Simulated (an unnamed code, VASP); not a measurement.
# SrAs2Pd2 in two plane-wave programs, part 2 of 2

Wanted: the spread between two codes on one cell, functional and k mesh.  The cell comes out of the VASP series on this material, whose earlier steps may have relaxed, scaled or displaced it; both programs get it as it stands.

VASP 6.6.1 and the unnamed code.

So far: Starting point; the unnamed code: relaxation of cell and atoms, LDA; VASP: relaxation of cell and atoms, LDA.

### 3. VASP: relaxation of cell and atoms, LDA (continued)

Level of this step: LDA; plane waves and PAW (Pd, Sr_sv, As) (VASP).

Numbers of over 12 decimals in the logs are rounded to 6 here.

Parts of OUTCAR (step 3):

```text
ion  position               nearest neighbor table
   1  0.250  0.750  0.500-   5 2.51   4 2.51   4 2.51   5 2.51   2 3.05   2 3.05   2 3.05   2 3.05
                             3 3.33   3 3.33   3 3.33   3 3.33
   2  0.750  0.250  0.500-   5 2.51   4 2.51   4 2.51   5 2.51   1 3.05   1 3.05   1 3.05   1 3.05
                             3 3.33   3 3.33   3 3.33   3 3.33
   3  0.000  0.000  0.000-   5 3.30   5 3.30   5 3.30   4 3.30   5 3.30   4 3.30   4 3.30   4 3.30
                             1 3.33   2 3.33   2 3.33   1 3.33   2 3.33   1 3.33   1 3.33   2 3.33
   4  0.376  0.376  0.000-   1 2.51   2 2.51   1 2.51   2 2.51   5 2.52   3 3.30   3 3.30   3 3.30
                             3 3.30   3 3.81
   5  0.624  0.624  0.000-   1 2.51   2 2.51   1 2.51   2 2.51   4 2.52   3 3.30   3 3.30   3 3.30
                             3 3.30   3 3.81

  LATTYP: Found a body centered tetragonal cell.
 ALAT       =     4.3198794808
 C/A-ratio  =     2.3457873718

 Subroutine GETGRP returns: Found 16 space group operations
 (whereof 16 operations were pure point group operations)

The static configuration has the point symmetry D_4h.

 Found    102 irreducible k-points:

   k-points           NKPTS =    102   k-points in BZ     NKDIM =    102   number of bands    NBANDS=     26

   dimension x,y,z NGX =    42 NGY =   42 NGZ =   42
   dimension x,y,z NGXF=    84 NGYF=   84 NGZF=   84

   ENCUT  =  450.0 eV  33.07 Ry    5.75 a.u.  10.23 10.23 10.23*2*pi/ulx,y,z

   NELECT =      40.0000    total number of electrons

 k-points in reciprocal lattice and weights: Automatic mesh
   0.00000000  0.00000000  0.00000000       0.001
   0.10000000 -0.00000000  0.00000000       0.008
   0.20000000 -0.00000000  0.00000000       0.008
   0.30000000  0.00000000 -0.00000000       0.008
   0.40000000 -0.00000000  0.00000000       0.008
   0.50000000 -0.00000000  0.00000000       0.004
   0.10000000  0.10000000 -0.00000000       0.008
   0.20000000  0.10000000  0.00000000       0.016
   0.30000000  0.10000000  0.00000000       0.016
[...]
-0.40000000 -0.40000000  0.40000000       0.002
   0.50000000  0.50000000  0.50000000       0.001

 average (electrostatic) potential at core
       1 -74.0344       2 -74.0344       3 -33.5977       4 -51.4048       5 -51.4048

 E-fermi :   6.9890

 k-point     1 :       0.0000    0.0000    0.0000
  band No.  band energies     occupation
    ...
     15       4.4568      2.00000
     16       4.6621      2.00000
     17       5.4322      2.00000
     18       5.4322      2.00000
     19       5.6105      2.00000
     20       7.6009     -0.00000
     21       7.6009     -0.00000
     22       7.6261     -0.00000
     23       9.0714     -0.00000
     24      11.0082      0.00000
    ...

 k-point     2 :       0.1000   -0.0000    0.0000
  band No.  band energies     occupation
    ...
     16       4.5940      2.00000
     17       5.0796      2.00000
     18       5.2194      2.00000
     19       5.9927      2.00000
     20       6.9976      0.90336
     21       7.5274     -0.00000
     22       8.2472     -0.00000
     23       9.3951     -0.00000
     24      11.0670      0.00000
     25      11.3789      0.00000
    ...

 k-point     3 :       0.2000   -0.0000    0.0000
  band No.  band energies     occupation
    ...
     16       4.4674      2.00000
     17       4.6924      2.00000
     18       4.8172      2.00000
     19       6.3942      2.00000
     20       6.6499      2.00630
     21       7.4540     -0.00011
     22       8.7901     -0.00000
     23      10.0321      0.00000
     24      10.7169      0.00000
     25      11.5317      0.00000
    ...

  Total       -0.0283579     -0.0283579      0.0078276      0.0000000     -0.0000000      0.0000000
  in kB       -0.4805189     -0.4805189      0.1326365      0.0000000     -0.0000000      0.0000000
  external PRESSURE =      -0.2761337 kB  Pullay stress =       0.0000000 kB

  energy-cutoff  :      450.00
  volume of cell :       94.55
      direct lattice vectors                 reciprocal lattice vectors
    -2.159939740  2.159939740  5.066759367     0.000000000  0.231487940  0.098682405
     2.159939740 -2.159939740  5.066759367     0.231487940  0.000000000  0.098682405
     2.159939740  2.159939740 -5.066759367     0.231487940  0.231487940  0.000000000

 POSITION                                       TOTAL-FORCE (eV/Angst)
 -----------------------------------------------------------------------------------
      2.15994      0.00000      2.53338         0.000000      0.000000     -0.000000
      0.00000      2.15994      2.53338         0.000000      0.000000     -0.000000
      0.00000      0.00000      0.00000         0.000000      0.000000     -0.000000
      0.00000      0.00000      3.80794         0.000000      0.000000      0.004587
      0.00000      0.00000      6.32558        -0.000000     -0.000000     -0.004587
 -----------------------------------------------------------------------------------
    total drift:                               -0.000000     -0.000000      0.000000

  FREE ENERGIE OF THE ION-ELECTRON SYSTEM (eV)
  ---------------------------------------------------
  free  energy   TOTEN  =       -29.7799224371 eV

  energy  without entropy=      -29.7799892220  energy(sigma->0) =      -29.77994470

 reached required accuracy - stopping structural energy minimisation

 total charge
# of ion       s       p       d       tot
------------------------------------------
    1        0.471   0.523   8.646   9.640
    2        0.471   0.523   8.646   9.640
    3        2.011   5.772   0.268   8.051
    4        1.225   1.486   0.081   2.791
    5        1.225   1.486   0.081   2.791
--------------------------------------------------
tot          5.402   9.790  17.721  32.912

[... 3 further parts left out ...]
```

CONTCAR:

```
SrAs2Pd2
   1.00000000000000
    -2.1599397404000000    2.1599397404000000    5.0667593669000004
     2.1599397404000000   -2.1599397404000000    5.0667593669000004
     2.1599397404000000    2.1599397404000000   -5.0667593669000004
  Pd              Sr              As
     2     1     2
Direct
     0.2500000000000000    0.7500000000000000    0.5000000000000000
     0.7500000000000000    0.2500000000000000    0.5000000000000000
     0.0000000000000000    0.0000000000000000    0.0000000000000000
     0.3757765368999983    0.3757765368999983    0.0000000000000000
     0.6242234631000017    0.6242234631000017    0.0000000000000000
```

The run keeps the 16 symmetry operations of its start, so it cannot find a distortion of lower symmetry.

### 4. Side by side

Known differences besides the PAW data sets themselves: the two LDA forms differ slightly; both relaxations stop at a tolerance, which leaves soft axes loose, and VASP keeps its plane-wave basis; the data sets hold 76 valence electrons in the unnamed code (default PAW (the set named soft_2) files) and 40 in VASP; the cutoff is 420 eV in the unnamed code and 450 eV in VASP; the unnamed code makes its cores anew for this functional, VASP keeps those of its LDA data sets; the unnamed code adds a Pulay correction to the stress that steers its cell, VASP none. Total energies have different zeros and are not compared.

Both answers:

```tsv
quantity	unnamed code	VASP	difference
volume (Å³)	94.11	94.55	-0.47 %
edge a after relaxation, in the typed setting (Å)	5.908	5.916	-0.15 %
```

The walks stopped with 0.00 GPa left in the unnamed code and -0.03 GPa in VASP; each walk ends within a tolerance, so the volume difference is uncertain by about these residues over the bulk modulus, most in soft cells.

### 5. What came out

| Item | Value |
| --- | --- |
| difference in volume (relaxation of cell and atoms, LDA) | -0.47 % |

**Reading.** The difference in volume is -0.47 % (relaxation of cell and atoms, LDA), within the 1.2 % picked in this series as the mark of a large difference, as far as the stopping tolerances let one tell. Differences of this kind measure data sets and numerical settings, not the functional's error against experiment.

Wall times of the underlying runs (cell relaxation, LDA, SrAs2Pd2, 5 atoms, k-mesh 10×10×10), on shared hosts:

| program | cutoff | hardware | wall time |
| --- | --- | --- | --- |
| VASP | 450 eV | 8 MPI ranks of Intel Xeon 6975P-C (Granite Rapids) | not given |
| unnamed code | 420 eV | 4 threads of Arm Neoverse V1 | 27 s |

[Lines on the potential files, build, host, timing and source positions are cut from VASP's logs without a mark.]

[Logs are printed without paths, hosts, clocks, repeated set-up lines and the standing remarks that a program may print on its own settings, such as how far it seeks lower states.]

[Hosts, paths, dates, database ids (printed as entryN), source tags and the programs' standing remarks are cut or masked in the printed files.]
